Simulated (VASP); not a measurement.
# LuBi (Fm-3m) in VASP: single point with PBEsol

Aim: the single point of LuBi with PBEsol.

Program: VASP 6.6.1. These are calculated values, not measurements. Logs are shortened: lines on timing, memory, paths and dates and some standing lists are left out, and cuts for length are marked.

### Step 1. The cell of the first run

Symmetry: Fm-3m, No. 225, cubic system. Conventional cell: a = 6.133 Å, b = 6.133 Å, c = 6.133 Å, α = 90.00°, β = 90.00°, γ = 90.00°. Within 4.0 Å of Lu (site symmetry m-3m) lie 6 Bi at 3.07 Å. Within 4.0 Å of Bi (site symmetry m-3m) lie 6 Lu at 3.07 Å.

### Step 2. Single point, PBEsol

INCAR

```
SYSTEM = LuBi
  PREC = Accurate
  ENCUT = 520
  EDIFF = 1E-6
  ISMEAR = -1
  SIGMA = 0.1
  LREAL = .False.
  LASPH = .True.
  NELM = 60
  ALGO = Normal
  ISIF = 2
  LWAVE = .False.
  LCHARG = .False.
  GGA = PS
  NBANDS = 27
```

KPOINTS

```
Automatic mesh
0
Gamma
  12 12 12
  0 0 0
```

POSCAR

```
LuBi
1.0
    0.0000000000      3.0663175592      3.0663175592
    3.0663175592      0.0000000000      3.0663175592
    3.0663175592      3.0663175592      0.0000000000
Lu Bi
1 1
Direct
    0.5000000000      0.5000000000      0.5000000000
    0.0000000000      0.0000000000      0.0000000000
```

Potentials or basis: VASP PAW PBE potentials, release 64 (Lu, Bi_d).

On the command line:

```
$ cat potpaw_PBE.64/Lu/POTCAR potpaw_PBE.64/Bi_d/POTCAR > POTCAR
$ mpirun -np 1 vasp_std > vasp.out
```

OUTCAR:

```text
SYSTEM = LuBi
   PREC = Accurate
   ENCUT = 520
   EDIFF = 1E-6
   ISMEAR = -1
   LREAL = .False.
   LASPH = .True.
   NELM = 60
   ISIF = 2
   GGA = PS

 ion  position               nearest neighbor table
   1  0.500  0.500  0.500-   2 3.07   2 3.07   2 3.07   2 3.07   2 3.07   2 3.07
   2  0.000  0.000  0.000-   1 3.07   1 3.07   1 3.07   1 3.07   1 3.07   1 3.07

  LATTYP: Found a face centered cubic cell.
 ALAT       =     6.1326351184

  Lattice vectors:

 A1 = (   0.0000000000,   3.0663175592,   3.0663175592)
 A2 = (   3.0663175592,   0.0000000000,   3.0663175592)
 A3 = (   3.0663175592,   3.0663175592,   0.0000000000)

Analysis of symmetry for initial positions (statically):
=====================================================================
 Subroutine PRICEL returns:
 Original cell was already a primitive cell.

 Routine SETGRP: Setting up the symmetry group for a
 face centered cubic supercell.

 Subroutine GETGRP returns: Found 48 space group operations
 (whereof 48 operations were pure point group operations)
 out of a pool of 48 trial point group operations.

The static configuration has the point symmetry O_h .

Analysis of symmetry for dynamics (positions and initial velocities):
=====================================================================
 Subroutine PRICEL returns:
 Original cell was already a primitive cell.

 Routine SETGRP: Setting up the symmetry group for a
 face centered cubic supercell.

 Subroutine GETGRP returns: Found 48 space group operations
 (whereof 48 operations were pure point group operations)
 out of a pool of 48 trial point group operations.

The dynamic configuration has the point symmetry O_h .

 Subroutine INISYM returns: Found 48 space group operations
 (whereof 48 operations are pure point group operations),
 and found     1 'primitive' translations

----------------------------------------------------------------------------------------

                                     Primitive cell

  volume of cell :      57.6609

  direct lattice vectors                    reciprocal lattice vectors
     0.000000000  3.066317559  3.066317559    -0.163062041  0.163062041  0.163062041
     3.066317559  0.000000000  3.066317559     0.163062041 -0.163062041  0.163062041
     3.066317559  3.066317559  0.000000000     0.163062041  0.163062041 -0.163062041

[... 76 lines left out ...]
   ICHARG =      2    charge: 1-file 2-atom 10-const
   ISPIN  =      1    spin polarized calculation?
   LNONCOLLINEAR =      F non collinear calculations
   LSORBIT =      F    spin-orbit coupling
   LASPH  =      T    aspherical Exc in radial PAW
   ENCUT  =  520.0 eV  38.22 Ry    6.18 a.u.   8.06  8.06  8.06*2*pi/ulx,y,z
   NELM   =     60;   NELMIN=  2; NELMDL= -5     # of ELM steps
   EDIFF  = 0.1E-05   stopping-criterion for ELM
   LREAL  =      F    real-space projection
   EDIFFG = 0.1E-04   stopping-criterion for IOM
   NSW    =      0    number of steps for IOM
   IBRION =     -1    ionic relax: 0-MD 1-quasi-New 2-CG
   NFREE  =      0    steps in history (QN), initial steepest desc. (CG)
   ISIF   =      2    stress and relaxation
   ISYM   =      2    0-nonsym 1-usesym 2-fastsym
   POTIM  = 0.5000    time-step for ionic-motion
   TEBEG  =    0.0;   TEEND  =   0.0 temperature during run
   PSTRESS=    0.0 pullay stress
   NELECT =      40.0000    total number of electrons
   NUPDOWN=      -1.0000    fix difference up-down
   EMIN   =  10.00;   EMAX   =-10.00  energy-range for DOS
   EFERMI =   0.00;   METHOD = LEGACY
   ISMEAR =    -1;   SIGMA  =   0.10  broadening in eV -4-tet -1-fermi 0-gaus
   EFERMI_NEDOS =   21; number of points for ismear=-14 and -15
   IALGO  =     38    algorithm
   IMIX   =      4    mixing-type and parameters
     AMIX     =   0.40;   BMIX     =  1.00
     AMIX_MAG =   1.60;   BMIX_MAG =  1.00
  volume/ion in A,a.u.               =      28.83       194.56
  Fermi-wavevector in a.u.,A,eV,Ry     =   1.449220  2.738629 28.575487  2.100239
  Thomas-Fermi vector in A             =   2.566972
   LORBIT       =      0    0 simple, 1 ext, 2 COOP (PROOUT), +10 PAW based schemes
   GGA     = PS    functional components
   LHFCALC =     F    Hartree Fock is set to
   AEXX    =    0.0000 exact exchange contribution
   IVDW    =     0    specifies the selected vdW correction
   LEPSILON=     F    determine dielectric tensor
   LRPA    =     F    only Hartree local field effects (RPA)
 non-spin polarized calculation
  energy-cutoff  :      520.00
  volume of cell :       57.66
 maximum number of plane-waves:      1588
   NGX = 17   NGY = 17   NGZ = 17

 number of electron      40.0000003 magnetization

 Free energy of the ion-electron system (eV)
  ---------------------------------------------------
  ext. energy  EPLUGINS =         0.00000000
  ---------------------------------------------------
  free energy    TOTEN  =       -10.78096994 eV

  energy without entropy =      -10.77099960  energy(sigma->0) =      -10.77598477

 E-fermi :   5.2799     XC(G=0): -10.6908

 val. band max:        5.2143699055   @ k =   0.5000   0.4167   0.0000
 cond. band min:       5.3662098499   @ k =   0.4167   0.3333   0.0000
 fundamental gap:      0.1518399444
 Fermi energy:         5.2799423791

 k-point     1 :       0.0000    0.0000    0.0000
  band No.  band energies     occupation
      1     -51.5089      2.00000
      2     -22.1597      2.00000
      3     -22.1597      2.00000
      4     -22.1597      2.00000
      5     -16.8289      2.00000
      6     -16.8289      2.00000
[... 709 lines left out ...]
     26      10.9532      0.00000
     27      13.5971      0.00000

 [... further k-points ...]

------------------------ aborting loop because EDIFF is reached ----------------------------------------

  FORCE on cell =-STRESS in cart. coord.  units (eV):
  Direction    XX          YY          ZZ          XY          YZ          ZX
  --------------------------------------------------------------------------------------
  -------------------------------------------------------------------------------------
  Total        0.0263901      0.0263901      0.0263901      0.0000000      0.0000000      0.0000000
  in kB        0.7332819      0.7332819      0.7332819      0.0000000      0.0000000      0.0000000
  external PRESSURE =       0.7332819 kB  Pullay stress =       0.0000000 kB

 VOLUME and BASIS-vectors are now :
 -----------------------------------------------------------------------------
  energy-cutoff  :      520.00
  volume of cell :       57.66
      direct lattice vectors                 reciprocal lattice vectors
     0.000000000  3.066317559  3.066317559    -0.163062041  0.163062041  0.163062041
     3.066317559  0.000000000  3.066317559     0.163062041 -0.163062041  0.163062041
     3.066317559  3.066317559  0.000000000     0.163062041  0.163062041 -0.163062041

 POSITION                                       TOTAL-FORCE (eV/Angst)
 -----------------------------------------------------------------------------------
      3.06632      3.06632      3.06632        -0.000000      0.000000      0.000000
      0.00000      0.00000      0.00000         0.000000     -0.000000      0.000000
 -----------------------------------------------------------------------------------
    total drift:                                0.000000     -0.000000      0.000000

  FREE ENERGIE OF THE ION-ELECTRON SYSTEM (eV)
  ---------------------------------------------------
  free  energy   TOTEN  =       -10.7809699370 eV

  energy  without entropy=      -10.7709995995  energy(sigma->0) =      -10.77598477
```

stdout:

```text
POSCAR found type information on POSCAR LuBi
 POSCAR found :  2 types and       2 ions
 scaLAPACK will be used
 -----------------------------------------------------------------------------
|                                                                             |
|                                                                             |
|     You enforced a specific xc type in the INCAR file but a different       |
|     I HOPE YOU KNOW WHAT YOU ARE DOING!                                     |
|                                                                             |
 -----------------------------------------------------------------------------

 LDA part: xc-table for (Slater+PW92), standard interpolation
 POSCAR, INCAR and KPOINTS ok, starting setup
 FFT: planning ... GRIDC
 FFT: planning ... GRID_SOFT
 FFT: planning ... GRID
 WAVECAR not read
 entering main loop
```

Run time: 41 s. Hardware: 1 thread of AMD EPYC 9R45 (Zen 5), shared host; peak memory 0.24 GiB.

Results:

- Free energy: -10.7810 eV
- Pressure: 0.1 GPa
- Band gap on the k mesh: zero (bands 20 and 21 overlap by 1.45 eV)

Caveat: the PAW data sets were made with another functional, which shifts forces and pressure a little; spin-orbit coupling is left out, which moves the levels of the heavy elements.
